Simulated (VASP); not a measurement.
# P2HNF4 (P2_1/c) in VASP: single point with r2SCAN+D3(BJ)

Aim: the single point of P2HNF4 with r2SCAN+D3(BJ).

All numbers are computed with VASP 6.6.1; they aren't measurements. Logs are shortened: lines on timing, memory, paths and dates and some standing lists are left out, and cuts for length are marked.

**1. The cell of the first run**

The structure is monoclinic, space group P2_1/c (No. 14). Conventional cell: a = 8.328 Å, b = 4.594 Å, c = 13.690 Å, α = 90.00°, β = 120.79°, γ = 90.00°. Within 1.4 Å of H (site symmetry 1) lie 1 N at 1.02 Å. P (site symmetry 1) has 2 F at 1.60 Å and 1 N at 1.68 Å within 2.1 Å. Within 2.1 Å of P (site symmetry 1) lie 2 F at 1.59 Å and 1 N at 1.67 Å. Within 1.4 Å of N (site symmetry 1) lie 1 H at 1.02 Å. F (site symmetry 1) has 1 P at 1.59 Å within 2.1 Å. F (site symmetry 1) has 1 P at 1.60 Å within 2.1 Å. Within 2.1 Å of F (site symmetry 1) lie 1 P at 1.59 Å. Within 2.1 Å of F (site symmetry 1) lie 1 P at 1.60 Å.

**2. Single point, r2SCAN+D3(BJ)**

Contents of POSCAR:

```
P2HNF4
1.0
    8.3267356096      0.0000000000     -0.1259007331
    0.0000000000      4.5936891399      0.0000000000
   -6.8295089699      0.0000000000     11.8650727361
H P N F
4 8 4 16
Direct
    0.9310155022      0.2849799264      0.3550560182
    0.0689844978      0.7849799264      0.1449439818
    0.0689844978      0.7150200736      0.6449439818
    0.9310155022      0.2150200736      0.8550560182
    0.7130080948      0.3383113689      0.1584858201
    0.2869919052      0.8383113689      0.3415141799
    0.2869919052      0.6616886311      0.8415141799
    0.7130080948      0.1616886311      0.6584858201
    0.6947519363      0.5804988068      0.3488037107
    0.3052480637      0.0804988068      0.1511962893
    0.3052480637      0.4195011932      0.6511962893
    0.6947519363      0.9195011932      0.8488037107
    0.8068299702      0.3822991307      0.2995277323
    0.1931700298      0.8822991307      0.2004722677
    0.1931700298      0.6177008693      0.7004722677
    0.8068299702      0.1177008693      0.7995277323
    0.6826367545      0.3515614887      0.4320418257
    0.3173632455      0.8515614887      0.0679581743
    0.3173632455      0.6484385113      0.5679581743
    0.6826367545      0.1484385113      0.9320418257
    0.7409280273     -0.0053560567      0.1563865100
    0.2590719727      0.4946439433      0.3436134900
    0.2590719727      1.0053560567      0.8436134900
    0.7409280273      0.5053560567      0.6563865100
    0.8680857743      0.7530858415      0.4475075938
    0.1319142257      0.2530858415      0.0524924062
    0.1319142257      0.2469141585      0.5524924062
    0.8680857743      0.7469141585      0.9475075938
    0.8913762480      0.4189229440      0.1495295072
    0.1086237520      0.9189229440      0.3504704928
    0.1086237520      0.5810770560      0.8504704928
    0.8913762480      0.0810770560      0.6495295072
```

Contents of INCAR.step1:

```
  PREC = Accurate
  ENCUT = 660
  ISMEAR = 0
  SIGMA = 0.02
  LREAL = Auto
  LASPH = True
  NELM = 120
  NBANDS = 110
  GGA = PE
  ALGO = Normal
  EDIFF = 1E-5
  LWAVE = True
  LCHARG = False
  GGA_COMPAT = False
  KPAR = 4
```

Contents of INCAR.step2:

```
  PREC = Accurate
  ENCUT = 660
  EDIFF = 1E-6
  ISMEAR = 0
  SIGMA = 0.02
  LREAL = Auto
  LASPH = True
  NELM = 120
  ALGO = Normal
  ISIF = 2
  LWAVE = False
  LCHARG = False
  METAGGA = R2SCAN
  LMIXTAU = True
  IVDW = 12
  VDW_S6 = 1.0
  VDW_S8 = 0.78981345
  VDW_A1 = 0.49484001
  VDW_A2 = 5.73083694
  NBANDS = 110
  ISTART = 1
  GGA_COMPAT = False
  KPAR = 4
```

Contents of KPOINTS:

```
regular mesh
0
Gamma
  4 4 2
```

Potentials or basis: VASP PAW PBE potentials, release 64 (H, P, N, F).

Started as:

```
$ cat potpaw_PBE.64/H/POTCAR potpaw_PBE.64/P/POTCAR potpaw_PBE.64/N/POTCAR potpaw_PBE.64/F/POTCAR > POTCAR
$ cp INCAR.step1 INCAR
$ mpirun -np 4 vasp_std > vasp.out
$ cp INCAR.step2 INCAR
$ mpirun -np 4 vasp_std > vasp.out
```

OUTCAR:

```text
PREC = Accurate
   ENCUT = 660
   EDIFF = 1E-6
   ISMEAR = 0
   LREAL = Auto
   LASPH = True
   NELM = 120
   ISIF = 2
   METAGGA = R2SCAN
   IVDW = 12
   ISTART = 1
 IVDW          = 12

 ion  position               nearest neighbor table
   1  0.931  0.285  0.355-  13 1.02
   2  0.069  0.785  0.145-  14 1.02
   3  0.069  0.715  0.645-  15 1.02
   4  0.931  0.215  0.855-  16 1.02
   5  0.713  0.338  0.158-  29 1.60  21 1.60  13 1.68   9 2.91
   6  0.287  0.838  0.342-  30 1.60  22 1.60  14 1.68  10 2.91
   7  0.287  0.662  0.842-  31 1.60  23 1.60  15 1.68  11 2.91
   8  0.713  0.162  0.658-  32 1.60  24 1.60  16 1.68  12 2.91
   9  0.695  0.580  0.349-  17 1.59  25 1.59  13 1.67   5 2.91
  10  0.305  0.080  0.151-  18 1.59  26 1.59  14 1.67   6 2.91
  11  0.305  0.420  0.651-  19 1.59  27 1.59  15 1.67   7 2.91
  12  0.695  0.920  0.849-  20 1.59  28 1.59  16 1.67   8 2.91
  13  0.807  0.382  0.300-   1 1.02   9 1.67   5 1.68
  14  0.193  0.882  0.200-   2 1.02  10 1.67   6 1.68
  15  0.193  0.618  0.700-   3 1.02  11 1.67   7 1.68
  16  0.807  0.118  0.800-   4 1.02  12 1.67   8 1.68
  17  0.683  0.352  0.432-   9 1.59
  18  0.317  0.852  0.068-  10 1.59
  19  0.317  0.648  0.568-  11 1.59
  20  0.683  0.148  0.932-  12 1.59
  21  0.741  0.995  0.156-   5 1.60
  22  0.259  0.495  0.344-   6 1.60
[... 8 lines left out ...]
  31  0.109  0.581  0.850-   7 1.60
  32  0.891  0.081  0.650-   8 1.60

  LATTYP: Found a simple monoclinic cell.
 ALAT       =     8.3276873685
 B/A-ratio  =     0.5516164256
 C/A-ratio  =     1.4210746960
 COS(beta)  =    -0.1115049180

  Lattice vectors:

 A1 = (   8.3267356096,   0.0000000000,  -0.1259007331)
 A2 = (   0.0000000000,  -4.5936891399,   0.0000000000)
 A3 = (  -1.4972266397,   0.0000000000, -11.7391720030)

Analysis of symmetry for initial positions (statically):
=====================================================================
 Subroutine PRICEL returns:
 Original cell was already a primitive cell.

 Routine SETGRP: Setting up the symmetry group for a
 simple monoclinic supercell.

 Subroutine GETGRP returns: Found  4 space group operations
 (whereof  2 operations were pure point group operations)
 out of a pool of  4 trial point group operations.

The static configuration has the point symmetry S_2 .
 The point group associated with its full space group is C_2h.

Analysis of symmetry for dynamics (positions and initial velocities):
=====================================================================
 Subroutine PRICEL returns:
 Original cell was already a primitive cell.

 Routine SETGRP: Setting up the symmetry group for a
 simple monoclinic supercell.

 Subroutine GETGRP returns: Found  4 space group operations
 (whereof  2 operations were pure point group operations)
 out of a pool of  4 trial point group operations.

The dynamic configuration has the point symmetry S_2 .
 The point group associated with its full space group is C_2h.

 Subroutine INISYM returns: Found  4 space group operations
 (whereof  2 operations are pure point group operations),
 and found     1 'primitive' translations

----------------------------------------------------------------------------------------

                                     Primitive cell

  volume of cell :     449.8944

  direct lattice vectors                    reciprocal lattice vectors
     8.326735610  0.000000000 -0.125900733     0.121149455  0.000000000  0.069733352
     0.000000000  4.593689140  0.000000000     0.000000000  0.217689959  0.000000000
    -6.829508970  0.000000000 11.865072736     0.001285521  0.000000000  0.085020927

  length of vectors
     8.327687368  4.593689140 13.690220736     0.139785302  0.217689959  0.085030645

  position of ions in fractional coordinates (direct lattice)
     0.931015502  0.284979926  0.355056018
     0.068984498  0.784979926  0.144943982
     0.068984498  0.715020074  0.644943982
     0.931015502  0.215020074  0.855056018
     0.713008095  0.338311369  0.158485820
     0.286991905  0.838311369  0.341514180
[... 24 lines left out ...]
     0.108623752  0.581077056  0.850470493
     0.891376248  0.081077056  0.649529507

  ion indices of the primitive-cell ions
   primitive index   ion index
                 1           1
                 2           2
                 3           3
                 4           4
                 5           5
                 6           6
[... 24 lines left out ...]
                31          31
                32          32

----------------------------------------------------------------------------------------

 KPOINTS: regular mesh

Automatic generation of k-mesh.
 Grid dimensions read from file:
 generate k-points for:    4    4    2

 Generating k-lattice:

  Cartesian coordinates                     Fractional coordinates (reciprocal lattice)
     0.030287364  0.000000000  0.017433338     0.250000000  0.000000000  0.000000000
     0.000000000  0.054422490  0.000000000     0.000000000  0.250000000  0.000000000
     0.000642761  0.000000000  0.042510463     0.000000000  0.000000000  0.500000000

  Length of vectors
     0.034946326  0.054422490  0.042515322

  Shift w.r.t. Gamma in fractional coordinates (k-lattice)
     0.000000000  0.000000000  0.000000000

 Subroutine IBZKPT returns following result:
 ===========================================

 Found     18 irreducible k-points:

 Following reciprocal coordinates:
            Coordinates               Weight
  0.000000  0.000000  0.000000      1.000000
  0.250000  0.000000  0.000000      2.000000
  0.500000  0.000000  0.000000      1.000000
  0.000000  0.250000  0.000000      2.000000
  0.250000  0.250000  0.000000      4.000000
  0.500000  0.250000  0.000000      2.000000
[... 10 lines left out ...]
  0.250000  0.500000  0.500000      2.000000
  0.500000  0.500000  0.500000      1.000000
   k-points           NKPTS =     18   k-points in BZ     NKDIM =     18   number of bands    NBANDS=    110
   number of dos      NEDOS =    301   number of ions     NIONS =     32
   total plane-waves  NPLWV = 336000
   dimension x,y,z NGX =    70 NGY =   40 NGZ =  120
   dimension x,y,z NGXF=   140 NGYF=   80 NGZF=  240
   ions per type =               4   8   4  16
   NGX,Y,Z   is equivalent  to a cutoff of  13.97, 14.48, 14.57 a.u.
   NGXF,Y,Z  is equivalent  to a cutoff of  27.95, 28.95, 29.14 a.u.
 SYSTEM =  unknown system
   PREC   = accura    normal or accurate (medium, high low for compatibility)
   ISTART =      1    job   : 0-new  1-cont  2-samecut
   ICHARG =      0    charge: 1-file 2-atom 10-const
   ISPIN  =      1    spin polarized calculation?
   LNONCOLLINEAR =      F non collinear calculations
   LSORBIT =      F    spin-orbit coupling
   LASPH  =      T    aspherical Exc in radial PAW
   ENCUT  =  660.0 eV  48.51 Ry    6.96 a.u.  17.44  9.62 28.68*2*pi/ulx,y,z
   NELM   =    120;   NELMIN=  2; NELMDL=  0     # of ELM steps
   EDIFF  = 0.1E-05   stopping-criterion for ELM
   LREAL  =      T    real-space projection
   EDIFFG = 0.1E-04   stopping-criterion for IOM
   NSW    =      0    number of steps for IOM
   IBRION =     -1    ionic relax: 0-MD 1-quasi-New 2-CG
   NFREE  =      0    steps in history (QN), initial steepest desc. (CG)
   ISIF   =      2    stress and relaxation
   ISYM   =      2    0-nonsym 1-usesym 2-fastsym
   POTIM  = 0.5000    time-step for ionic-motion
   TEBEG  =    0.0;   TEEND  =   0.0 temperature during run
   PSTRESS=    0.0 pullay stress
   NELECT =     176.0000    total number of electrons
   NUPDOWN=      -1.0000    fix difference up-down
   EMIN   =  10.00;   EMAX   =-10.00  energy-range for DOS
   EFERMI =   0.00;   METHOD = LEGACY
   ISMEAR =     0;   SIGMA  =   0.02  broadening in eV -4-tet -1-fermi 0-gaus
   EFERMI_NEDOS =   21; number of points for ismear=-14 and -15
   IALGO  =     38    algorithm
   IMIX   =      4    mixing-type and parameters
     AMIX     =   0.40;   BMIX     =  1.00
     AMIX_MAG =   1.60;   BMIX_MAG =  1.00
  volume/ion in A,a.u.               =      14.06        94.88
  Fermi-wavevector in a.u.,A,eV,Ry     =   1.197316  2.262600 19.504852  1.433566
  Thomas-Fermi vector in A             =   2.333234
   LORBIT       =      0    0 simple, 1 ext, 2 COOP (PROOUT), +10 PAW based schemes
   METAGGA = R2SCAN    functional components
   LHFCALC =     F    Hartree Fock is set to
   AEXX    =    0.0000 exact exchange contribution
   IVDW    =    12    specifies the selected vdW correction
   LEPSILON=     F    determine dielectric tensor
   LRPA    =     F    only Hartree local field effects (RPA)
 non-spin polarized calculation
 Gauss-broadening in eV      SIGMA  =   0.02
  energy-cutoff  :      660.00
  volume of cell :      449.89
 maximum number of plane-waves:     17366
 NGX is ok and might be reduce to    70
   NGX = 35   NGY = 19   NGZ = 57

 number of electron     176.0000018 magnetization

 Free energy of the ion-electron system (eV)
  ---------------------------------------------------
  ext. energy  EPLUGINS =         0.00000000
  ---------------------------------------------------
  free energy    TOTEN  =      -227.71793015 eV

  energy without entropy =     -227.71793015  energy(sigma->0) =     -227.71793015

 E-fermi :  -0.2031     XC(G=0):  -8.8530

 val. band max:       -0.3349532087   @ k =   0.0000   0.0000   0.0000
 cond. band min:       4.8320922083   @ k =   0.0000   0.0000   0.0000
 fundamental gap:      5.1670454170
 Fermi energy:        -0.2031243309

 k-point     1 :       0.0000    0.0000    0.0000
  band No.  band energies     occupation
      1     -26.5490      2.00000
      2     -26.5050      2.00000
      3     -26.4556      2.00000
      4     -26.4533      2.00000
      5     -26.4401      2.00000
      6     -26.4039      2.00000
[... 92 lines left out ...]
     99       6.6190      0.00000
    100       6.9448      0.00000

 k-point     2 :       0.2500    0.0000    0.0000
  band No.  band energies     occupation
      1     -26.5414      2.00000
      2     -26.5040      2.00000
      3     -26.4608      2.00000
      4     -26.4605      2.00000
      5     -26.4348      2.00000
      6     -26.4112      2.00000
[... 1740 lines left out ...]
     99       6.2655      0.00000
    100       6.2655      0.00000
 [bands above 100 left out]

------------------------ aborting loop because EDIFF is reached ----------------------------------------

 Edisp (eV)   -1.46606

 E8    (eV) :    -0.3313

  FORCE on cell =-STRESS in cart. coord.  units (eV):
  Direction    XX          YY          ZZ          XY          YZ          ZX
  --------------------------------------------------------------------------------------
  -------------------------------------------------------------------------------------
  Total      -1.16784    -0.74601    -1.90514     0.00000     0.00000     0.37475
  in kB      -4.15896    -2.65672    -6.78463     0.00000     0.00000     1.33456
  external pressure =       -4.53 kB  Pullay stress =        0.00 kB

 VOLUME and BASIS-vectors are now :
 -----------------------------------------------------------------------------
  energy-cutoff  :      660.00
  volume of cell :      449.89
      direct lattice vectors                 reciprocal lattice vectors
     8.326735610  0.000000000 -0.125900733     0.121149455  0.000000000  0.069733352
     0.000000000  4.593689140  0.000000000     0.000000000  0.217689959  0.000000000
    -6.829508970  0.000000000 11.865072736     0.001285521  0.000000000  0.085020927

 POSITION                                       TOTAL-FORCE (eV/Angst)
 -----------------------------------------------------------------------------------
      5.32746      1.30911      4.09555         0.044739     -0.034117      0.044475
     -0.41548      3.60595      1.71109        -0.044739     -0.034117     -0.044475
     -3.83024      3.28458      7.64362        -0.044739      0.034117     -0.044475
      1.91271      0.98774     10.02809         0.044739      0.034117      0.044475
      4.85465      1.55410      1.79068        -0.051921      0.073198      0.172883
      0.05733      3.85094      4.01596         0.051921      0.073198     -0.172883
[... 24 lines left out ...]
     -4.90381      2.66929     10.07722        -0.052765     -0.028139      0.011778
      2.98629      0.37244      7.59449         0.052765     -0.028139     -0.011778
 -----------------------------------------------------------------------------------
    total drift:                                0.000000     -0.000000     -0.000000

  FREE ENERGIE OF THE ION-ELECTRON SYSTEM (eV)
  ---------------------------------------------------
  free  energy   TOTEN  =      -229.1839886943 eV

  energy  without entropy=     -229.1839886943  energy(sigma->0) =     -229.18398869
```

Wall time 27 min (4 MPI ranks of AMD EPYC 9R45 (Zen 5), shared host); peak memory 1.3 GiB.

Results:

| Item | Value |
| --- | --- |
| Free energy | -229.1840 eV |
| Pressure | -0.5 GPa |
| Largest force | 0.245 eV/Å |
| Band gap on the k mesh | 5.17 eV |
| Dispersion energy per atom | -0.046 eV |

Forces on the atoms (eV/Å):
```
H    0.045 -0.034  0.044
H   -0.045 -0.034 -0.044
H   -0.045  0.034 -0.044
H    0.045  0.034  0.044
P   -0.052  0.073  0.173
P    0.052  0.073 -0.173
P    0.052 -0.073 -0.173
P   -0.052 -0.073  0.173
P    0.159 -0.080 -0.121
P   -0.159 -0.080  0.121
P   -0.159  0.080  0.121
P    0.159  0.080 -0.121
N   -0.166  0.103 -0.147
N    0.166  0.103  0.147
N    0.166 -0.103  0.147
N   -0.166 -0.103 -0.147
F   -0.042 -0.050  0.038
F    0.042 -0.050 -0.038
F    0.042  0.050 -0.038
F   -0.042  0.050  0.038
F   -0.002 -0.074 -0.005
F    0.002 -0.074  0.005
F    0.002  0.074  0.005
F   -0.002  0.074 -0.005
F    0.021  0.035  0.039
F   -0.021  0.035 -0.039
F   -0.021 -0.035 -0.039
F    0.021 -0.035  0.039
F    0.053  0.028 -0.012
F   -0.053  0.028  0.012
F   -0.053 -0.028  0.012
F    0.053 -0.028 -0.012
```

Levels at points of the mesh, in eV from the valence-band top:
```
           k point  band 85  band 86  band 87  band 88  band 89  band 90  band 91  band 92
(0.00, 0.00, 0.00)    -0.43    -0.26    -0.18     0.00     5.17     5.46     5.60     5.61
(0.50, 0.00, 0.00)    -0.46    -0.26    -0.15    -0.06     5.33     5.57     5.66     5.70
(0.00, 0.50, 0.00)    -0.36    -0.36    -0.13    -0.13     5.27     5.27     5.67     5.67
(0.50, 0.50, 0.00)    -0.38    -0.38    -0.05    -0.05     5.32     5.32     5.45     5.45
(0.00, 0.00, 0.50)    -0.29    -0.29    -0.09    -0.09     5.29     5.29     5.57     5.57
(0.50, 0.00, 0.50)    -0.28    -0.28    -0.15    -0.15     5.46     5.46     5.64     5.64
(0.00, 0.50, 0.50)    -0.37    -0.37    -0.11    -0.11     5.33     5.33     5.66     5.66
(0.50, 0.50, 0.50)    -0.36    -0.36    -0.07    -0.07     5.19     5.19     5.62     5.62
```

Caveat: the PAW data sets were made with another functional, which shifts forces and pressure a little. A k mesh can miss the band edges.
